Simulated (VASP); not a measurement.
# ZrPbO3 under strain, part 3 of 4

Aim: follow the gap and pressure of ZrPbO3 through compression, expansion and shear. All runs use LDA. Left out of this account: 1 further run (self-consistent run: a reference on another mesh). The start is a computed cell from the Materials Project.

VASP 6.6.1; LDA; plane waves and PAW (Zr_sv, Pb_d, O).

Still holding for the runs below: Spin-orbit coupling is off here; with elements this heavy it splits and shifts levels by tenths of an eV or more.

So far, least gap on mesh and path (eV): step 2 (bands, cell as listed) 2.17; step 3 (cell volume +4.0 %) 2.06; step 4 (cell volume +8.0 %) 1.95.

### Step 5. Bands, sheared, principal strains -2.7, -0.6, +3.4 %

The cell is sheared at fixed volume, which lowers its symmetry.

INCAR

```
SYSTEM = ZrPbO3
PREC = Accurate
ENCUT = 520
EDIFF = 1E-06
NELM = 100
ISMEAR = -1
SIGMA = 0.05
LREAL = .FALSE.
ALGO = Normal
GGA = CA
NBANDS = 37
LASPH = .TRUE.
LORBIT = 11
LWAVE = .FALSE.
LCHARG = .FALSE.
KPAR = 4
```

POSCAR

```
ZrPbO3
1.0
    4.1724870000      0.0277020000      0.0131720000
    0.0277020000      4.1574500000     -0.0983950000
    0.0131720000     -0.0983950000      4.3008380000
Zr Pb O
1 1 3
Direct
    0.0000000000      0.0000000000      0.0000000000
    0.5000000000      0.5000000000      0.5000000000
    0.5000000000      0.0000000000      0.0000000000
    0.0000000000      0.0000000000      0.5000000000
    0.0000000000      0.5000000000      0.0000000000
```

KPOINTS

```
Automatic mesh
0
Gamma
6 6 6
0 0 0
```

KPOINTS_OPT

```
Line mode
16
Line-mode
Reciprocal
  0.00000000   0.00000000  -0.50000000 X
  0.00000000   0.00000000   0.00000000 GAMMA

  0.00000000   0.00000000   0.00000000 GAMMA
 -0.50000000   0.00000000   0.00000000 Y

 -0.50000000   0.00000000  -0.50000000 L
  0.00000000   0.00000000   0.00000000 GAMMA

  0.00000000   0.00000000   0.00000000 GAMMA
  0.50000000   0.50000000   0.00000000 Z

  0.50000000   0.50000000  -0.50000000 N
  0.00000000   0.00000000   0.00000000 GAMMA

  0.00000000   0.00000000   0.00000000 GAMMA
  0.00000000   0.50000000   0.00000000 M

  0.00000000   0.50000000  -0.50000000 R
  0.00000000   0.00000000   0.00000000 GAMMA
```

The projector-augmented-wave data sets are Zr_sv, Pb_d and O (LDA family, release 64).

Started as:

```console
> mpirun -np 4 vasp_std
```

Output:

```text
[... set-up lines as in an earlier step ...]
 entering main loop
       N       E                     dE             d eps       ncg     rms          rms(c)
DAV:   1     0.497393037587E+03    0.49739E+03   -0.21888E+04  8322   0.135E+03
DAV:   2     0.376758067444E+01   -0.49363E+03   -0.45045E+03  8997   0.395E+02
DAV:   3    -0.484827523174E+02   -0.52250E+02   -0.50785E+02  9625   0.135E+02
DAV:   4    -0.512793031896E+02   -0.27966E+01   -0.27785E+01 13448   0.273E+01
DAV:   5    -0.513469646031E+02   -0.67661E-01   -0.67575E-01 10809   0.361E+00    0.282E+01
DAV:   6    -0.434567692574E+02    0.78902E+01   -0.26376E+01 11142   0.323E+01    0.103E+01
DAV:   7    -0.430736742067E+02    0.38310E+00   -0.27803E+00 10115   0.934E+00    0.923E+00
DAV:   8    -0.429955566240E+02    0.78118E-01   -0.97236E-01 10940   0.857E+00    0.558E+00
DAV:   9    -0.429257439977E+02    0.69813E-01   -0.13941E-01 10972   0.277E+00    0.869E-01
DAV:  10    -0.429240534101E+02    0.16906E-02   -0.13059E-02 11473   0.817E-01    0.304E-01
DAV:  11    -0.429242186973E+02   -0.16529E-03   -0.17816E-03 11618   0.298E-01    0.196E-01
DAV:  12    -0.429241337567E+02    0.84941E-04   -0.33866E-04 10091   0.177E-01    0.290E-02
DAV:  13    -0.429241361852E+02   -0.24284E-05   -0.37578E-05 11647   0.414E-02    0.361E-02
DAV:  14    -0.429241334433E+02    0.27419E-05   -0.14879E-05 10267   0.329E-02    0.625E-03
DAV:  15    -0.429241333612E+02    0.82015E-07   -0.42767E-07  5078   0.495E-03
   1 F= -.42924133E+02 E0= -.42924133E+02  d E =-.178464E-09
 Start KPOINTS_OPT (optional k-point list driver)
k-point batch [1-112\112]
       N       E                     dE             ncg
DAV:   1     0.222874072329E+05   -0.51884E+05     8288
DAV:   2    -0.306382806993E+05   -0.52926E+05     8974
DAV:   3    -0.364509475689E+05   -0.58127E+04     9725
DAV:   4    -0.367692701559E+05   -0.31832E+03    12544
DAV:   5    -0.367786900008E+05   -0.94198E+01    11110
DAV:   6    -0.367789271274E+05   -0.23713E+00    11345
DAV:   7    -0.367789330767E+05   -0.59493E-02    11180
DAV:   8    -0.367789331657E+05   -0.89008E-04    10533
DAV:   9    -0.367789331673E+05   -0.16319E-05     6826
DAV:  10    -0.367789331677E+05   -0.44763E-06     5990
```

Wall time 3.7 min (4 MPI ranks of AMD EPYC 7R43, shared host); peak memory 1.9 GiB; 15 min of CPU time.

Parts of OUTCAR (step 5):

```text
   k-points           NKPTS =    112   k-points in BZ     NKDIM =    112   number of bands    NBANDS=     37

   ENCUT  =  520.0 eV  38.22 Ry    6.18 a.u.   7.76  7.73  8.00*2*pi/ulx,y,z

   NELECT =      44.0000    total number of electrons

 E-fermi :   5.8747

 k-point     1 :       0.0000    0.0000    0.0000
  band No.  band energies     occupation
    ...
     18       3.8501      2.00000
     19       3.8756      2.00000
     20       4.2771      2.00000
     21       4.3497      2.00000
     22       4.4147      2.00000
     23       8.2200      0.00000
     24       8.2681      0.00000
     25       8.3652      0.00000
     26      10.6423      0.00000
     27      10.8763      0.00000
    ...

  Total       -4.2192588     -3.8963077     -6.6464929     -0.3744944      1.3387827     -0.1879483
  in kB      -90.6631263    -83.7235766   -142.8193575     -8.0471084     28.7676651     -4.0386184
  external PRESSURE =    -105.7353535 kB  Pullay stress =       0.0000000 kB

 POSITION                                       TOTAL-FORCE (eV/Angst)
 -----------------------------------------------------------------------------------
      0.00000      0.00000      0.00000         0.000000     -0.000000      0.000000
      2.10668      2.04338      2.10781        -0.000000      0.000000      0.000000
      2.08624      0.01385      0.00659         0.000000     -0.000000      0.000000
      0.00659     -0.04920      2.15042         0.000000     -0.000000      0.000000
      0.01385      2.07872     -0.04920        -0.000000     -0.000000     -0.000000
 -----------------------------------------------------------------------------------
    total drift:                                0.000000      0.000000     -0.000000

  FREE ENERGIE OF THE ION-ELECTRON SYSTEM (eV)
  ---------------------------------------------------
  free  energy   TOTEN  =       -42.9241333612 eV

  energy  without entropy=      -42.9241333611  energy(sigma->0) =      -42.92413336

[... 1 part as in an earlier step ...]

[... 14 further parts left out ...]
```

The path and its labels are those of the sheared lattice, so a letter need not mean the same point as in the unstrained cell.

Numbers from this step:

```yaml
scf_cycles: 15
irreducible_k_points: 112
symmetry_operations: 2
free_energy_toten: -42.92 eV
fermi_energy: 5.875 eV
pressure: -10.57 GPa
least_gap_on_mesh_and_path: 1.968 eV
least_direct_gap_on_mesh_and_path: 2.123 eV
```

The electronic bands at the labelled points (eV, zero at the valence-band top; v1 is the highest filled band, c1 the lowest empty one):

| point | v4 | v3 | v2 | v1 | c1 | c2 | c3 | c4 |
| --- | --- | --- | --- | --- | --- | --- | --- | --- |
| X | -1.27 | -0.54 | -0.47 | -0.27 | 2.21 | 3.50 | 4.69 | 4.72 |
| 0.47 of the way | -1.17 | -1.06 | -0.55 | -0.49 | 3.46 | 3.74 | 4.30 | 4.32 |
| Γ | -0.97 | -0.57 | -0.49 | -0.43 | 3.38 | 3.42 | 3.52 | 5.80 |
| 0.53 of the way | -1.15 | -1.03 | -0.68 | -0.44 | 3.27 | 3.88 | 4.41 | 4.53 |
| Y | -1.25 | -0.67 | -0.41 | -0.15 | 1.97 | 3.58 | 4.62 | 4.85 |
| jump to L | -1.88 | -1.58 | -0.85 | -0.08 | 3.95 | 4.09 | 4.14 | 5.27 |
| 0.47 of the way | -1.58 | -0.78 | -0.72 | -0.59 | 3.49 | 4.27 | 4.62 | 4.70 |
| Γ | -0.97 | -0.57 | -0.49 | -0.43 | 3.38 | 3.42 | 3.52 | 5.80 |
| 0.47 of the way | -1.61 | -0.83 | -0.66 | -0.64 | 3.59 | 4.23 | 4.44 | 4.94 |
| Z | -2.17 | -1.86 | -1.03 | 0.00 | 3.83 | 4.16 | 4.26 | 5.59 |
| jump to N | -3.52 | -0.14 | -0.09 | -0.01 | 5.09 | 5.26 | 5.50 | 6.64 |
| 0.47 of the way | -1.63 | -0.73 | -0.66 | -0.48 | 2.92 | 4.92 | 5.11 | 5.29 |
| Γ | -0.97 | -0.57 | -0.49 | -0.43 | 3.38 | 3.42 | 3.52 | 5.80 |
| 0.53 of the way | -1.15 | -1.01 | -0.62 | -0.55 | 3.42 | 3.69 | 4.44 | 4.55 |
| M | -1.26 | -0.60 | -0.52 | -0.13 | 2.03 | 3.43 | 4.66 | 4.84 |
| jump to R | -1.88 | -1.65 | -0.89 | -0.05 | 3.88 | 4.07 | 4.25 | 5.26 |
| 0.53 of the way | -1.48 | -0.78 | -0.70 | -0.61 | 3.70 | 4.22 | 4.44 | 4.96 |
| Γ | -0.97 | -0.57 | -0.49 | -0.43 | 3.38 | 3.42 | 3.52 | 5.80 |

Of the projections kept (Zr, Pb, O), the largest for each band there; the rest of the weight can lie on other orbitals:

```csv
point,v4,v3,v2,v1,c1,c2,c3,c4
X,O 0.98,O 0.95,O 0.95,O 0.80,Pb 0.76,Zr 0.97,O 0.37,Zr 0.39
Γ,O 0.99,O 0.95,O 0.94,O 0.94,Zr 0.99,Zr 0.99,Zr 0.99,Pb 0.70
Y,O 0.98,O 0.95,O 0.96,O 0.79,Pb 0.72,Zr 0.96,Pb 0.53,O 0.38
L,O 0.81,O 0.56,O 0.90,O 0.99,Pb 0.52,Pb 0.79,Pb 0.69,Zr 0.78
Γ,O 0.99,O 0.95,O 0.94,O 0.94,Zr 0.99,Zr 0.99,Zr 0.99,Pb 0.70
Z,O 0.78,O 0.57,O 0.91,O 1.00,Pb 1.00,Pb 0.50,Pb 0.50,Zr 0.76
```

The gap is 1.97 eV, indirect. That is -0.20 eV from the cell as listed. The pressure is -10.57 GPa, and the symmetry operations fall from 48 to 2.

### Step 6. Bands, volume times 0.96

The cell is compressed evenly, with fractional positions held.

INCAR is that of step 5.

POSCAR, as its differences from that of step 5:

```diff
@@ -2,5 +2,5 @@
 1.0
-    4.1724870000      0.0277020000      0.0131720000
-    0.0277020000      4.1574500000     -0.0983950000
-    0.0131720000     -0.0983950000      4.3008380000
+    4.1520485539      0.0000000000      0.0000000000
+    0.0000000000      4.1520485539      0.0000000000
+    0.0000000000      0.0000000000      4.1520485539
 Zr Pb O
```

KPOINTS is that of step 5.

KPOINTS_OPT

```
Line mode
16
Line-mode
Reciprocal
  0.00000000   0.00000000   0.00000000 GAMMA
  0.00000000   0.50000000   0.00000000 X

  0.00000000   0.50000000   0.00000000 X
  0.50000000   0.50000000   0.00000000 M

  0.50000000   0.50000000   0.00000000 M
  0.00000000   0.00000000   0.00000000 GAMMA

  0.00000000   0.00000000   0.00000000 GAMMA
  0.50000000   0.50000000   0.50000000 R

  0.50000000   0.50000000   0.50000000 R
  0.00000000   0.50000000   0.00000000 X

  0.50000000   0.50000000   0.00000000 M
  0.50000000   0.50000000   0.50000000 R
```

Started as:

```console
> mpirun -np 4 vasp_std
```

Output:

```text
[... set-up lines as in an earlier step ...]
 entering main loop
       N       E                     dE             d eps       ncg     rms          rms(c)
DAV:   1     0.502449329633E+03    0.50245E+03   -0.21765E+04  1480   0.137E+03
DAV:   2     0.667013333146E+01   -0.49578E+03   -0.45268E+03  1583   0.401E+02
DAV:   3    -0.483931897079E+02   -0.55063E+02   -0.53405E+02  1746   0.138E+02
DAV:   4    -0.512895161435E+02   -0.28963E+01   -0.28777E+01  2280   0.278E+01
DAV:   5    -0.513958231363E+02   -0.10631E+00   -0.10621E+00  1993   0.430E+00    0.303E+01
DAV:   6    -0.435809906378E+02    0.78148E+01   -0.24992E+01  1980   0.326E+01    0.111E+01
DAV:   7    -0.432654147866E+02    0.31558E+00   -0.25566E+00  1764   0.888E+00    0.100E+01
DAV:   8    -0.432217819672E+02    0.43633E-01   -0.97532E-01  1930   0.844E+00    0.724E+00
DAV:   9    -0.431314406239E+02    0.90341E-01   -0.18333E-01  1953   0.324E+00    0.392E-01
DAV:  10    -0.431323255028E+02   -0.88488E-03   -0.14012E-02  2090   0.103E+00    0.726E-01
DAV:  11    -0.431314564375E+02    0.86907E-03   -0.32532E-03  2048   0.531E-01    0.422E-02
DAV:  12    -0.431314592924E+02   -0.28549E-05   -0.89173E-05  1999   0.538E-02    0.662E-03
DAV:  13    -0.431314597498E+02   -0.45739E-06   -0.30150E-06  1690   0.138E-02
   1 F= -.43131460E+02 E0= -.43131460E+02  d E =-.437396E-10
 Start KPOINTS_OPT (optional k-point list driver)
k-point batch [1-20\96]
       N       E                     dE             ncg
DAV:   1     0.452037010569E+04   -0.71200E+04     1480
DAV:   2    -0.504737431379E+04   -0.95677E+04     1600
DAV:   3    -0.608968805257E+04   -0.10423E+04     1729
DAV:   4    -0.614534421268E+04   -0.55656E+02     2240
DAV:   5    -0.614726598380E+04   -0.19218E+01     1981
DAV:   6    -0.614731755351E+04   -0.51570E-01     2021
DAV:   7    -0.614731888667E+04   -0.13332E-02     1961
DAV:   8    -0.614731890879E+04   -0.22117E-04     1881
DAV:   9    -0.614731890912E+04   -0.33348E-06     1223
[...]
k-point batch [81-96\96]
       N       E                     dE             ncg
DAV:   1     0.781304373726E+04   -0.21263E+05     1184
DAV:   2     0.490759966405E+02   -0.77640E+04     1258
DAV:   3    -0.805960045045E+03   -0.85504E+03     1402
DAV:   4    -0.858934175085E+03   -0.52974E+02     1902
DAV:   5    -0.859893623543E+03   -0.95945E+00     1517
DAV:   6    -0.859922508989E+03   -0.28885E-01     1711
DAV:   7    -0.859923040086E+03   -0.53110E-03     1592
DAV:   8    -0.859923051088E+03   -0.11002E-04     1547
DAV:   9    -0.859923051277E+03   -0.18898E-06     1003
```

Wall time 92 s (4 MPI ranks); peak memory 0.86 GiB; 6.1 min of CPU time.

Parts of OUTCAR (step 6):

```text
   ENCUT  =  520.0 eV  38.22 Ry    6.18 a.u.   7.72  7.72  7.72*2*pi/ulx,y,z

   NELECT =      44.0000    total number of electrons

 E-fermi :   6.2858

 k-point     1 :       0.0000    0.0000    0.0000
  band No.  band energies     occupation
    ...
     18       4.1496      2.00000
     19       4.1496      2.00000
     20       4.7761      2.00000
     21       4.7761      2.00000
     22       4.7761      2.00000
     23       8.7998      0.00000
     24       8.7998      0.00000
     25       8.7998      0.00000
     26      11.5312      0.00000
     27      11.5312      0.00000
    ...

  Total       -2.1856303     -2.1856303     -2.1856303      0.0000000      0.0000000      0.0000000
  in kB      -48.9215282    -48.9215282    -48.9215282      0.0000000      0.0000000      0.0000000
  external PRESSURE =     -48.9215282 kB  Pullay stress =       0.0000000 kB

 POSITION                                       TOTAL-FORCE (eV/Angst)
 -----------------------------------------------------------------------------------
      0.00000      0.00000      0.00000         0.000000      0.000000      0.000000
      2.07602      2.07602      2.07602         0.000000      0.000000      0.000000
      2.07602      0.00000      0.00000         0.000000      0.000000      0.000000
      0.00000      0.00000      2.07602         0.000000      0.000000      0.000000
      0.00000      2.07602      0.00000         0.000000      0.000000      0.000000
 -----------------------------------------------------------------------------------
    total drift:                                0.000000      0.000000     -0.000000

  FREE ENERGIE OF THE ION-ELECTRON SYSTEM (eV)
  ---------------------------------------------------
  free  energy   TOTEN  =       -43.1314597498 eV

  energy  without entropy=      -43.1314597497  energy(sigma->0) =      -43.13145975

[... 4 parts as in an earlier step ...]

[... 12 further parts left out ...]
```

This step gave:

```yaml
scf_cycles: 13
irreducible_k_points: 20
symmetry_operations: 48
free_energy_toten: -43.13 eV
fermi_energy: 6.286 eV
pressure: -4.892 GPa
least_gap_on_mesh_and_path: 2.287 eV
least_direct_gap_on_mesh_and_path: 2.329 eV
```

The electronic bands at the labelled points (eV, zero at the valence-band top; v1 is the highest filled band, c1 the lowest empty one):

```csv
point,v4,v3,v2,v1,c1,c2,c3,c4
Γ,-1.03,-0.40,-0.40,-0.40,3.62,3.62,3.62,6.35
0.47 of the way,-1.14,-1.07,-0.45,-0.45,3.64,4.33,4.51,4.51
X,-1.27,-0.44,-0.44,-0.04,2.29,3.67,5.01,5.01
0.47 of the way,-1.70,-0.79,-0.65,-0.43,3.28,4.64,4.72,4.73
M,-2.10,-1.62,-0.77,0.00,4.20,4.36,4.36,5.86
0.47 of the way,-1.69,-0.64,-0.63,-0.61,3.74,4.56,4.91,4.91
Γ,-1.03,-0.40,-0.40,-0.40,3.62,3.62,3.62,6.35
0.47 of the way,-1.16,-0.86,-0.86,-0.61,3.08,5.19,5.19,5.41
R,-3.54,-0.03,-0.03,-0.03,5.58,5.58,5.58,7.19
0.47 of the way,-2.10,-0.66,-0.60,-0.35,3.94,4.06,5.59,5.84
X,-1.27,-0.44,-0.44,-0.04,2.29,3.67,5.01,5.01
jump to M,-2.10,-1.62,-0.77,0.00,4.20,4.36,4.36,5.86
0.47 of the way,-2.22,-0.64,-0.64,-0.01,4.64,4.64,4.97,6.44
R,-3.54,-0.03,-0.03,-0.03,5.58,5.58,5.58,7.19
```

Of the projections kept (Zr, Pb, O), the largest for each band there; the rest of the weight can lie on other orbitals:

```csv
point,v4,v3,v2,v1,c1,c2,c3,c4
Γ,O 1.00,O 0.94,O 0.94,O 0.94,Zr 0.99,Zr 0.99,Zr 0.99,Pb 0.69
X,O 0.98,O 0.95,O 0.95,O 0.78,Pb 0.78,Zr 1.00,Pb 0.40,Pb 0.40
M,O 0.79,O 0.52,O 0.89,O 1.00,Pb 1.00,Pb 0.51,Pb 0.51,Zr 0.76
Γ,O 1.00,O 0.94,O 0.94,O 0.94,Zr 0.99,Zr 0.99,Zr 0.99,Pb 0.69
R,O 0.75,O 1.00,O 1.00,O 1.00,Pb 0.58,Pb 0.58,Pb 0.58,Zr 0.75
X,O 0.98,O 0.95,O 0.95,O 0.78,Pb 0.78,Zr 1.00,Pb 0.40,Pb 0.40
```

The gap is 2.29 eV, indirect, from M to X. That is +0.12 eV from the cell as listed. The pressure is -4.89 GPa.

(Continued in part 4 of 4.)

[Lines on the potential files, build, host, timing and source positions are cut from VASP's logs without a mark.]

[Logs are printed without paths, hosts, clocks, repeated set-up lines and the standing remarks that a program may print on its own settings, such as how far it seeks lower states.]

[Hosts, paths, dates, database ids (printed as entryN), source tags and the programs' standing remarks are cut or masked in the printed files.]

[A measured line is paired with the nearest computed mode of its activity, which favours agreement.]

[In band tables of VASP the shares of atoms and orbitals are scaled to a sum of 1 inside the atoms' spheres.]
